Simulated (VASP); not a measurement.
# CaH12Cl2O6 (P1) in VASP: further runs, part 2 of 2

VASP 6.6.1.

**3. Single point, r2SCAN**

Contents of POSCAR:

```
CaH12Cl2O6
1.0
    8.0417360000      0.0000000000      0.0000000000
   -4.0208680000      6.9643480000      0.0000000000
    0.0000000000      0.0000000000      4.1108860000
Ca H Cl O
1 12 2 6
Direct
   -0.0127384103      0.0011343488      0.0557787299
    0.1313095130      0.7714146392      0.5192797854
    0.2457809008      0.3378636450      0.6593712402
    0.6464427625      0.8710363124      0.4592927169
    0.3095132886      0.1904126560      0.5388619388
    0.9157289490      0.7047608764      0.4609468616
    0.7442007296      0.0764177781      0.5390808697
    0.1256940447      0.4364227635     -0.0625655881
    0.6179013894      0.6463778088      0.1728581138
    0.3286354235      0.9577781007     -0.1032380854
    0.4955355128      0.1294162785      1.1411651892
    0.9287243828      0.3796335278      0.9116526218
    0.6684665839      0.5304157690      0.9795212030
    0.6418572944      0.3066618727      0.4966569251
    0.3787192713      0.6499244438      0.4098873090
    0.1959312081      0.1991428343      0.6120821643
    0.0344425473      0.8186983189      0.4653741310
    0.7699324078     -0.0320345853      0.5422432050
    0.7146234487      0.6650586674      0.0018730755
   -0.0019159215      0.3181633083      0.0093167264
    0.3468897352      0.0425021840      0.0850424945
```

Contents of INCAR.step1:

```
PREC     = Accurate       # precision mode
ENCUT    = 520            # plane-wave cutoff, eV
ISMEAR   = -1             # smearing method
SIGMA    = 0.05           # smearing width, eV
LREAL    = Auto         
LASPH    = T              # aspherical terms in the spheres
NELM     = 100            # most SCF steps
NBANDS   = 52             # bands
GGA      = PE             # functional
ALGO     = Normal         # electronic algorithm
EDIFF    = 1E-4           # SCF threshold, eV
LWAVE    = T              # write WAVECAR
LCHARG   = F              # write CHGCAR
```

Contents of INCAR.step2:

```
PREC     = Accurate       # precision mode
ENCUT    = 520            # plane-wave cutoff, eV
EDIFF    = 1E-7           # SCF threshold, eV
ISMEAR   = -1             # smearing method
SIGMA    = 0.05           # smearing width, eV
LREAL    = Auto         
LASPH    = T              # aspherical terms in the spheres
NELM     = 100            # most SCF steps
ALGO     = Normal         # electronic algorithm
ISIF     = 2              # what is computed and relaxed
LWAVE    = F              # write WAVECAR
LCHARG   = F              # write CHGCAR
METAGGA  = R2SCAN         # meta-GGA
LMIXTAU  = T            
NBANDS   = 52             # bands
ISTART   = 1
```

Contents of KPOINTS:

```
regular mesh
0
Gamma
  1 1 2
```

Potentials or basis: VASP PAW PBE potentials, release 64 (Ca_sv, H, Cl, O).

Command:

```console
cat potpaw_PBE.64/Ca_sv/POTCAR potpaw_PBE.64/H/POTCAR potpaw_PBE.64/Cl/POTCAR potpaw_PBE.64/O/POTCAR > POTCAR
cp INCAR.step1 INCAR
mpirun -np 1 vasp_std > vasp.out
cp INCAR.step2 INCAR
mpirun -np 1 vasp_std > vasp.out
```

OUTCAR:

```text
PREC = Accurate
   ENCUT = 520
   EDIFF = 1E-7
   ISMEAR = -1
   LREAL = Auto
   LASPH = T
   NELM = 100
   ISIF = 2
   METAGGA = R2SCAN
   ISTART = 1

 ion  position               nearest neighbor table
   1  0.987  0.001  0.056-  17 2.38  16 2.45  19 2.50  20 2.51
   2  0.131  0.771  0.519-  17 1.05
   3  0.246  0.338  0.659-  16 1.00
   4  0.646  0.871  0.459-  18 0.97
   5  0.310  0.190  0.539-  16 1.00
   6  0.916  0.705  0.461-  17 0.94
   7  0.744  0.076  0.539-  18 0.99
   8  0.126  0.436  0.937-  20 1.03
   9  0.618  0.646  0.173-  19 1.00
  10  0.329  0.958  0.897-  21 0.99
  11  0.496  0.129  0.141-  21 1.07
  12  0.929  0.380  0.912-  20 1.00
  13  0.668  0.530  0.980-  19 0.96
  14  0.642  0.307  0.497-
  15  0.379  0.650  0.410-
  16  0.196  0.199  0.612-   5 1.00   3 1.00   1 2.45
  17  0.034  0.819  0.465-   6 0.94   2 1.05   1 2.38
  18  0.770  0.968  0.542-   4 0.97   7 0.99
  19  0.715  0.665  0.002-  13 0.96   9 1.00   1 2.50
  20  0.998  0.318  0.009-  12 1.00   8 1.03   1 2.51
  21  0.347  0.043  0.085-  10 0.99  11 1.07

  LATTYP: Found a hexagonal cell.
 ALAT       =     8.0417360000
 C/A-ratio  =     0.5111938517

  Lattice vectors:

 A1 = (   8.0417360000,   0.0000000000,   0.0000000000)
 A2 = (  -4.0208680000,   6.9643480000,   0.0000000000)
 A3 = (   0.0000000000,   0.0000000000,   4.1108860000)

Analysis of symmetry for initial positions (statically):
=====================================================================
 Subroutine PRICEL returns:
 Original cell was already a primitive cell.

 Routine SETGRP: Setting up the symmetry group for a
 hexagonal supercell.

 Subroutine GETGRP returns: Found  1 space group operations
 (whereof  1 operations were pure point group operations)
 out of a pool of 24 trial point group operations.

The static configuration has the point symmetry C_1 .

Analysis of symmetry for dynamics (positions and initial velocities):
=====================================================================
 Subroutine PRICEL returns:
 Original cell was already a primitive cell.

 Routine SETGRP: Setting up the symmetry group for a
 hexagonal supercell.

 Subroutine GETGRP returns: Found  1 space group operations
 (whereof  1 operations were pure point group operations)
 out of a pool of 24 trial point group operations.

The dynamic configuration has the point symmetry C_1 .

 Subroutine INISYM returns: Found  1 space group operations
 (whereof  1 operations are pure point group operations),
 and found     1 'primitive' translations

----------------------------------------------------------------------------------------

                                     Primitive cell

  volume of cell :     230.2320

  direct lattice vectors                    reciprocal lattice vectors
     8.041736000  0.000000000  0.000000000     0.124351259  0.071794230  0.000000000
[... 76 lines left out ...]

 Found      2 irreducible k-points:

 Following reciprocal coordinates:
            Coordinates               Weight
  0.000000  0.000000  0.000000      1.000000
  0.000000  0.000000  0.500000      1.000000
   k-points           NKPTS =      2   k-points in BZ     NKDIM =      2   number of bands    NBANDS=     52
   number of dos      NEDOS =    301   number of ions     NIONS =     21
   total plane-waves  NPLWV = 115200
   dimension x,y,z NGX =    60 NGY =   60 NGZ =   32
   dimension x,y,z NGXF=   120 NGYF=  120 NGZF=   64
   ions per type =               1  12   2   6
   NGX,Y,Z   is equivalent  to a cutoff of  12.40, 12.40, 12.94 a.u.
   NGXF,Y,Z  is equivalent  to a cutoff of  24.81, 24.81, 25.88 a.u.
 SYSTEM =  unknown system
   PREC   = accura    normal or accurate (medium, high low for compatibility)
   ISTART =      1    job   : 0-new  1-cont  2-samecut
   ICHARG =      0    charge: 1-file 2-atom 10-const
   ISPIN  =      1    spin polarized calculation?
   LNONCOLLINEAR =      F non collinear calculations
   LSORBIT =      F    spin-orbit coupling
   LASPH  =      T    aspherical Exc in radial PAW
   ENCUT  =  520.0 eV  38.22 Ry    6.18 a.u.  14.95 14.95  7.64*2*pi/ulx,y,z
   NELM   =    100;   NELMIN=  2; NELMDL=  0     # of ELM steps
   EDIFF  = 0.1E-06   stopping-criterion for ELM
   LREAL  =      T    real-space projection
   EDIFFG = 0.1E-05   stopping-criterion for IOM
   NSW    =      0    number of steps for IOM
   IBRION =     -1    ionic relax: 0-MD 1-quasi-New 2-CG
   NFREE  =      0    steps in history (QN), initial steepest desc. (CG)
   ISIF   =      2    stress and relaxation
   ISYM   =      2    0-nonsym 1-usesym 2-fastsym
   POTIM  = 0.5000    time-step for ionic-motion
   TEBEG  =    0.0;   TEEND  =   0.0 temperature during run
   PSTRESS=    0.0 pullay stress
   NELECT =      72.0000    total number of electrons
   NUPDOWN=      -1.0000    fix difference up-down
   EMIN   =  10.00;   EMAX   =-10.00  energy-range for DOS
   EFERMI =   0.00;   METHOD = LEGACY
   ISMEAR =    -1;   SIGMA  =   0.05  broadening in eV -4-tet -1-fermi 0-gaus
   EFERMI_NEDOS =   21; number of points for ismear=-14 and -15
   IALGO  =     38    algorithm
   IMIX   =      4    mixing-type and parameters
     AMIX     =   0.40;   BMIX     =  1.00
     AMIX_MAG =   1.60;   BMIX_MAG =  1.00
  volume/ion in A,a.u.               =      10.96        73.98
  Fermi-wavevector in a.u.,A,eV,Ry     =   1.111212  2.099887 16.800380  1.234793
  Thomas-Fermi vector in A             =   2.247773
   LORBIT       =      0    0 simple, 1 ext, 2 COOP (PROOUT), +10 PAW based schemes
   METAGGA = R2SCAN    functional components
   LHFCALC =     F    Hartree Fock is set to
   AEXX    =    0.0000 exact exchange contribution
   IVDW    =     0    specifies the selected vdW correction
   LEPSILON=     F    determine dielectric tensor
   LRPA    =     F    only Hartree local field effects (RPA)
 non-spin polarized calculation
  energy-cutoff  :      520.00
  volume of cell :      230.23
 maximum number of plane-waves:      6201
 NGX is ok and might be reduce to    60
   NGX = 29   NGY = 29   NGZ = 15

 number of electron      71.9999995 magnetization

 Free energy of the ion-electron system (eV)
  ---------------------------------------------------
  ext. energy  EPLUGINS =         0.00000000
  ---------------------------------------------------
  free energy    TOTEN  =      -120.97857280 eV

  energy without entropy =     -120.97857280  energy(sigma->0) =     -120.97857280

 E-fermi :  -0.3982     XC(G=0):  -8.3600

 val. band max:       -1.5529107932   @ k =   0.0000   0.0000   0.0000
 cond. band min:       2.6600792779   @ k =   0.0000   0.0000   0.0000
 fundamental gap:      4.2129900710
 Fermi energy:        -0.3981520320

 k-point     1 :       0.0000    0.0000    0.0000
  band No.  band energies     occupation
      1     -42.1815      2.00000
      2     -23.2153      2.00000
      3     -22.8227      2.00000
      4     -22.6525      2.00000
      5     -22.3721      2.00000
      6     -22.2478      2.00000
[... 40 lines left out ...]
     47       6.9847      0.00000
     48       7.2908      0.00000

 k-point     2 :       0.0000    0.0000    0.5000
  band No.  band energies     occupation
      1     -42.1784      2.00000
      2     -23.2732      2.00000
      3     -22.7313      2.00000
      4     -22.6106      2.00000
      5     -22.4216      2.00000
      6     -22.3239      2.00000
[... 40 lines left out ...]
     47       7.1395      0.00000
     48       7.7815      0.00000
 [bands above 48 left out]

------------------------ aborting loop because EDIFF is reached ----------------------------------------

  FORCE on cell =-STRESS in cart. coord.  units (eV):
  Direction    XX          YY          ZZ          XY          YZ          ZX
  --------------------------------------------------------------------------------------
  -------------------------------------------------------------------------------------
  Total       -6.2837110     -2.7645615     -4.4129643      1.1491618      0.6976765     -0.4886943
  in kB      -43.7281470    -19.2384965    -30.7096798      7.9969810      4.8551090     -3.4008082
  external PRESSURE =     -31.2254411 kB  Pullay stress =       0.0000000 kB

 VOLUME and BASIS-vectors are now :
 -----------------------------------------------------------------------------
  energy-cutoff  :      520.00
  volume of cell :      230.23
      direct lattice vectors                 reciprocal lattice vectors
     8.041736000  0.000000000  0.000000000     0.124351259  0.071794230  0.000000000
    -4.020868000  6.964348000  0.000000000     0.000000000  0.143588459  0.000000000
     0.000000000  0.000000000  4.110886000     0.000000000  0.000000000  0.243256563

 POSITION                                       TOTAL-FORCE (eV/Angst)
 -----------------------------------------------------------------------------------
      7.93474      0.00790      0.22930         0.123362      0.419162     -0.327061
     -2.04580      5.37240      2.13470        -2.206465      0.982022     -1.152173
      0.61800      2.35300      2.71060         0.412067     -0.909126     -0.803197
      1.69620      6.06620      1.88810        -0.587116     -1.430282      0.288845
      1.72340      1.32610      2.21520        -0.649755      0.331578      0.493028
      4.53030      4.90820      1.89490        -1.157873     -1.958272      0.042405
[... 13 lines left out ...]
      6.74704      2.21580      0.03830         0.257303      3.246966     -1.700821
      2.61870      0.29600      0.34960         1.399421      0.199218     -0.615072
 -----------------------------------------------------------------------------------
    total drift:                                0.003961     -0.000727      0.002790

  FREE ENERGIE OF THE ION-ELECTRON SYSTEM (eV)
  ---------------------------------------------------
  free  energy   TOTEN  =      -120.9785728020 eV

  energy  without entropy=     -120.9785728019  energy(sigma->0) =     -120.97857280
```

Wall time 2.9 min (1 thread of AMD EPYC 9R45 (Zen 5), shared host); peak memory 0.33 GiB.

What came out:

```yaml
Free_energy: -120.9786 eV
Pressure: -3.1 GPa
Largest_force: 3.674 eV/Å
Band_gap_on_the_k_mesh: 4.21 eV, direct
```

Forces in eV/Å, atoms in the order of the input:
```
Ca   0.123  0.419 -0.327
H   -2.206  0.982 -1.152
H    0.412 -0.909 -0.803
H   -0.587 -1.430  0.289
H   -0.650  0.332  0.493
H   -1.158 -1.958  0.042
H    0.543  0.169  0.156
H   -0.168 -1.870  1.325
H   -0.066  0.660 -0.551
H    0.384  0.932  1.038
H   -2.246 -1.461 -0.579
H   -0.177 -1.572  0.607
H    0.870 -0.743 -0.745
Cl   0.559  0.335  0.259
Cl  -0.464 -0.242  0.134
O    0.406  0.649 -0.258
O    3.391  0.204  1.315
O    0.142  1.785 -0.298
O   -0.765  0.273  1.371
O    0.257  3.247 -1.701
O    1.399  0.199 -0.615
```

Levels at points of the mesh, in eV from the valence-band top:
```tsv
k point	band 33	band 34	band 35	band 36	band 37	band 38	band 39	band 40
(0.00, 0.00, 0.00)	-0.59	-0.43	-0.25	0.00	4.21	6.21	6.56	6.96
(0.00, 0.00, 0.50)	-0.67	-0.57	-0.38	-0.26	5.87	6.59	6.85	7.09
```

Caveat: the k points lie up to 0.90 Å⁻¹ apart; the PAW data sets were made with another functional, which shifts forces and pressure a little. r2SCAN opens gaps a little over a GGA but as a rule still falls short of measured ones.
